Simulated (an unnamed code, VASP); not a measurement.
# TaS2: VASP beside the unnamed code, part 2 of 2

One calculation is typed for both programs; each brings its own data sets and cutoff. How far apart do they land? The cell is taken from a series of VASP runs on this material, whose earlier steps may have relaxed, scaled or displaced it; both programs get it as it stands.

VASP 6.6.1 and the unnamed code.

So far: Set-up; the unnamed code: band structure, HSE06, spin-orbit coupling.

### 3. VASP: band structure, HSE06, spin-orbit coupling

Level of this step: HSE06, spin-orbit coupling; plane waves and PAW (Ta_pv, S) (VASP).

The same cell, functional, mesh and smearing now go to VASP, with its own data sets and cutoff.

Lines of VASP's logs that name or quote its potential files are left out.

The run reads the wave functions of an earlier VASP run, which isn't shown here.

INCAR reads:

```
SYSTEM = TaS2
PREC = Accurate
ENCUT = 350
EDIFF = 1E-06
NELM = 100
ISMEAR = 0
SIGMA = 0.03
LREAL = .FALSE.
ALGO = Normal
LHFCALC = .TRUE.
AEXX = 0.25
GGA = PE
HFSCREEN = 0.2
LASPH = .TRUE.
LNONCOLLINEAR = .TRUE.
MAGMOM = 0 0 0 0 0 0 0 0 0
NBANDS = 34
GGA_COMPAT = .FALSE.
LSORBIT = .TRUE.
LMAXMIX = 4
PRECFOCK = Fast
LORBIT = 11
LWAVE = .FALSE.
LCHARG = .FALSE.
KPAR = 4
```

POSCAR reads:

```
TaS2
1.0
    3.3660002125      0.0000000000      0.0000000000
   -1.6830001063      2.9150416932      0.0000000000
    0.0000000000      0.0000000000      5.8975000000
Ta S
1 2
Direct
    0.0000000000      0.0000000000      0.0000000000
    0.6666666667      0.3333333333      0.7436477005
    0.3333333333      0.6666666667      0.2563522995
```

KPOINTS reads:

```
Automatic mesh
0
Gamma
5 5 3
0 0 0
```

KPOINTS_OPT reads:

```
Line mode
10
Line-mode
Reciprocal
  0.00000000   0.00000000   0.00000000 GAMMA
  0.50000000   0.00000000   0.00000000 M

  0.50000000   0.00000000   0.00000000 M
  0.33333333   0.33333333   0.00000000 K

  0.33333333   0.33333333   0.00000000 K
  0.00000000   0.00000000   0.00000000 GAMMA

  0.00000000   0.00000000   0.00000000 GAMMA
  0.00000000   0.00000000   0.50000000 A

  0.00000000   0.00000000   0.50000000 A
  0.50000000   0.00000000   0.50000000 L

  0.50000000   0.00000000   0.50000000 L
  0.33333333   0.33333333   0.50000000 H

  0.33333333   0.33333333   0.50000000 H
  0.00000000   0.00000000   0.50000000 A

  0.50000000   0.00000000   0.50000000 L
  0.50000000   0.00000000   0.00000000 M

  0.33333333   0.33333333   0.00000000 K
  0.33333333   0.33333333   0.50000000 H
```

Potentials, in the order of the species: Ta_pv and S (PBE family, release 64).

Command:

```console
> mpirun -np 4 vasp_ncl
```

Numbers of over 12 decimals in the logs are rounded to 6 here.

Output:

```text
[banner, memory and clock lines left out]
running    4 mpi-ranks, on    1 nodes
 distrk:  each k-point on    1 cores,    4 groups
 distr:  one band on    1 cores,    1 groups

 POSCAR found type information on POSCAR TaS
 POSCAR found :  2 types and       3 ions
 LDA part: xc-table for (Slater+PW92), standard interpolation
 found WAVECAR, reading the header
 POSCAR, INCAR and KPOINTS ok, starting setup
 FFT: planning ... GRIDC
 FFT: planning ... GRID_SOFT
 FFT: planning ... GRID
 reading WAVECAR
 the WAVECAR file was read successfully
 initial charge from wavefunction
 entering main loop
       N       E                     dE             d eps       ncg     rms          rms(c)
DAV:   1    -0.280150876992E+02   -0.28015E+02   -0.10063E+00   866   0.824E+00    0.327E+00
DAV:   2    -0.279995109338E+02    0.15577E-01   -0.88343E-02   860   0.266E+00    0.255E+00
DAV:   3    -0.280014506392E+02   -0.19397E-02   -0.18015E-02   896   0.989E-01    0.168E+00
DAV:   4    -0.280003687168E+02    0.10819E-02   -0.23852E-03   892   0.401E-01    0.932E-01
DAV:   5    -0.280001151888E+02    0.25353E-03   -0.11941E-03   914   0.228E-01    0.507E-01
DAV:   6    -0.280001141375E+02    0.10513E-05   -0.26207E-04   940   0.103E-01    0.283E-01
   1 F= -.28000093E+02 E0= -.27999915E+02  d E =-.356728E-03  mag=     0.0000     0.0000    -0.0025
 Start KPOINTS_OPT (optional k-point list driver)
k-point batch [1-12\90]
       N       E                     dE             ncg
DAV:   1    -0.357891329655E+03   -0.46406E+04      856
DAV:   2    -0.245893805478E+04   -0.21010E+04      974
DAV:   3    -0.263087298479E+04   -0.17193E+03      960
DAV:   4    -0.263734538043E+04   -0.64724E+01     1006
DAV:   5    -0.263751632665E+04   -0.17095E+00      962
DAV:   6    -0.263752169783E+04   -0.53712E-02     1010
DAV:   7    -0.263752190636E+04   -0.20854E-03      962
DAV:   8    -0.263752191347E+04   -0.71052E-05      914
DAV:   9    -0.263752191376E+04   -0.28917E-06      658
[...]
k-point batch [85-90\90]
       N       E                     dE             ncg
DAV:   1     0.393313747094E+04   -0.47442E+04      424
DAV:   2     0.294008477733E+04   -0.99305E+03      468
DAV:   3     0.287110249634E+04   -0.68982E+02      494
DAV:   4     0.286899970707E+04   -0.21028E+01      532
DAV:   5     0.286895492429E+04   -0.44783E-01      482
DAV:   6     0.286895388160E+04   -0.10427E-02      514
DAV:   7     0.286895385258E+04   -0.29014E-04      488
DAV:   8     0.286895385167E+04   -0.91184E-06      430
```

OUTCAR, selected parts (step 3):

```text
ion  position               nearest neighbor table
   1  0.000  0.000  0.000-   2 2.46   3 2.46   2 2.46   3 2.46   2 2.46   3 2.46
   2  0.667  0.333  0.744-   1 2.46   1 2.46   1 2.46
   3  0.333  0.667  0.256-   1 2.46   1 2.46   1 2.46

  LATTYP: Found a hexagonal cell.
 ALAT       =     3.3660002125
 C/A-ratio  =     1.7520795091

 Subroutine GETGRP returns: Found 12 space group operations
 (whereof 12 operations were pure point group operations)

The static configuration has the point symmetry D_3d.

 Found     12 irreducible k-points:

   k-points           NKPTS =     12   k-points in BZ     NKDIM =     75   number of bands    NBANDS=     34

   dimension x,y,z NGX =    24 NGY =   24 NGZ =   36
   dimension x,y,z NGXF=    48 NGYF=   48 NGZF=   72

   ENCUT  =  350.0 eV  25.72 Ry    5.07 a.u.   5.13  5.13  9.00*2*pi/ulx,y,z

   NELECT =      23.0000    total number of electrons

 k-points in reciprocal lattice and weights: Automatic mesh
   0.00000000  0.00000000  0.00000000       0.013
   0.20000000  0.00000000  0.00000000       0.080
   0.40000000  0.00000000  0.00000000       0.080
   0.20000000  0.20000000  0.00000000       0.080
   0.40000000  0.20000000  0.00000000       0.080
   0.00000000  0.00000000  0.33333333       0.027
   0.20000000  0.00000000  0.33333333       0.080
   0.00000000  0.20000000  0.33333333       0.080
   0.40000000  0.00000000  0.33333333       0.080
   0.00000000  0.40000000  0.33333333       0.080
   0.20000000  0.20000000  0.33333333       0.160
   0.40000000  0.20000000  0.33333333       0.160

  exchange ACFDT corr.  =         0.00000000  see jH, gK, PRB 81, 115126

 average (electrostatic) potential at core
       1 -33.7273       2 -82.8246       3 -82.8246

 E-fermi :   5.5073

 k-point     1 :       0.0000    0.0000    0.0000
  band No.  band energies     occupation
    ...
     20       4.2619      1.00000
     21       4.4045      1.00000
     22       4.4046      1.00000
     23       5.3615      1.00000
     24       5.3651      1.00000
     25       5.6650      0.00000
     26       5.6657      0.00000
     27       5.9926      0.00000
     28       5.9935      0.00000
     29       9.7987      0.00000
    ...

 k-point     2 :       0.2000    0.0000    0.0000
  band No.  band energies     occupation
    ...
     20       3.0397      1.00000
     21       3.4367      1.00000
     22       3.4367      1.00000
     23       5.1452      1.00000
     24       5.1463      1.00000
     25       6.8394      0.00000
     26       6.8398      0.00000
     27       7.1316      0.00000
     28       7.1326      0.00000
     29       9.8252      0.00000
    ...

 k-point     3 :       0.4000    0.0000    0.0000
  band No.  band energies     occupation
    ...
     20       1.5661      1.00000
     21       2.6763      1.00000
     22       2.6764      1.00000
     23       4.5173      1.00000
     24       4.5180      1.00000
     25       8.0988      0.00000
     26       8.0997      0.00000
     27       8.6621      0.00000
     28       8.6628      0.00000
     29      10.7093      0.00000
    ...

  energy-cutoff  :      350.00
  volume of cell :       57.87
      direct lattice vectors                 reciprocal lattice vectors
     3.366000212  0.000000000  0.000000000     0.297088514  0.171524133  0.000000000
    -1.683000106  2.915041693  0.000000000     0.000000000  0.343048267  0.000000000
     0.000000000  0.000000000  5.897500000     0.000000000  0.000000000  0.169563374

 POSITION                                       TOTAL-FORCE (eV/Angst)
 -----------------------------------------------------------------------------------
      0.00000      0.00000      0.00000        -0.000000      0.000000      0.000000
      1.68300      0.97168      4.38566         0.000000      0.000000      0.149801
     -0.00000      1.94336      1.51184         0.000000     -0.000000     -0.149801
 -----------------------------------------------------------------------------------
    total drift:                               -0.000013      0.000006     -0.000025

  FREE ENERGIE OF THE ION-ELECTRON SYSTEM (eV)
  ---------------------------------------------------
  free  energy   TOTEN  =       -28.0000932705 eV

  energy  without entropy=      -27.9997365420  energy(sigma->0) =      -27.99991491

 Spin-Orbit-Coupling matrix elements
 Ion:    1  E_soc:     -1.2928573
 Ion:    2  E_soc:     -0.0034184
 Ion:    3  E_soc:     -0.0034184

 total charge
# of ion       s       p       d       tot
------------------------------------------
    1        0.311   6.235   2.222   8.768
    2        1.351   2.395   0.000   3.746
    3        1.351   2.395   0.000   3.746
--------------------------------------------------
tot          3.014  11.025   2.222  16.261

 magnetization (x)
# of ion       s       p       d       tot
------------------------------------------
    1        0.000   0.000  -0.000  -0.000
    2        0.000   0.000   0.000   0.000
    3        0.000   0.000   0.000   0.000
--------------------------------------------------
tot          0.000   0.000  -0.000  -0.000

 magnetization (y)
# of ion       s       p       d       tot
------------------------------------------
    1        0.000   0.000   0.000   0.000
    2        0.000   0.000   0.000   0.000
    3        0.000   0.000   0.000   0.000
--------------------------------------------------
tot          0.000   0.000   0.000   0.000

 magnetization (z)
# of ion       s       p       d       tot
------------------------------------------
    1       -0.000   0.000   0.000   0.000
    2        0.000   0.000   0.000   0.000
    3        0.000   0.000   0.000   0.000
--------------------------------------------------
tot         -0.000   0.000   0.000   0.000

[... 3 further parts left out ...]
```

The k-mesh is coarse for exact exchange; levels may shift by about 0.1 eV on a finer one. The k-mesh is coarse for a metal.

### 4. Comparison

Known differences besides the potentials themselves: spin-orbit coupling enters by fully relativistic files in the unnamed code and inside the spheres in VASP; exact exchange at q = 0 is treated differently, which shows on coarse meshes; VASP keeps PBE cores, the unnamed code makes them for the functional; the data sets hold 25 valence electrons in the unnamed code (fully relativistic PAW (standard-fr) files) and 23 in VASP; the cutoff is 420 eV in the unnamed code and 350 eV in VASP; VASP takes a coarser grid for exact exchange (PRECFOCK = Fast). Total energies have different zeros and are not compared.

Forces (eV/Å; atoms numbered as in POSCAR):

```
atom       unnamed x, y, z          VASP x, y, z
 Ta1   0.000, 0.000, 0.000   0.000, 0.000, 0.000
  S2   0.000, 0.000, 0.125   0.000, 0.000, 0.150
  S3  0.000, 0.000, -0.125  0.000, 0.000, -0.150
```

The forces differ by 12 meV/Å r.m.s., which is 16.7 % of the r.m.s. force of 0.07 eV/Å (both taken over all components). Levels from 3 eV below to 2 eV above the Fermi level differ by 47 meV r.m.s. and 82 meV at most; each VASP level is matched to the nearest of the unnamed code, which flatters the figure a little.

### 5. Summary of results

| Property | Result |
| --- | --- |
| r.m.s. difference of levels near the Fermi level (band structure, HSE06, spin-orbit coupling) | 47 meV |
| r.m.s. force difference (band structure, HSE06, spin-orbit coupling) | 12 meV/Å |

The r.m.s. force difference is 12 meV/Å (band structure, HSE06, spin-orbit coupling), at about the 12 meV/Å picked in this series as the mark of a large difference. How closely two codes agree says nothing of how well the functional describes the real material.

[Lines on the potential files, build, host, timing and source positions are cut from VASP's logs without a mark.]

[Logs are printed without paths, hosts, clocks, repeated set-up lines and the standing remarks that a program may print on its own settings, such as how far it seeks lower states.]

[Hosts, paths, dates, database ids (printed as entryN), source tags and the programs' standing remarks are cut or masked in the printed files.]
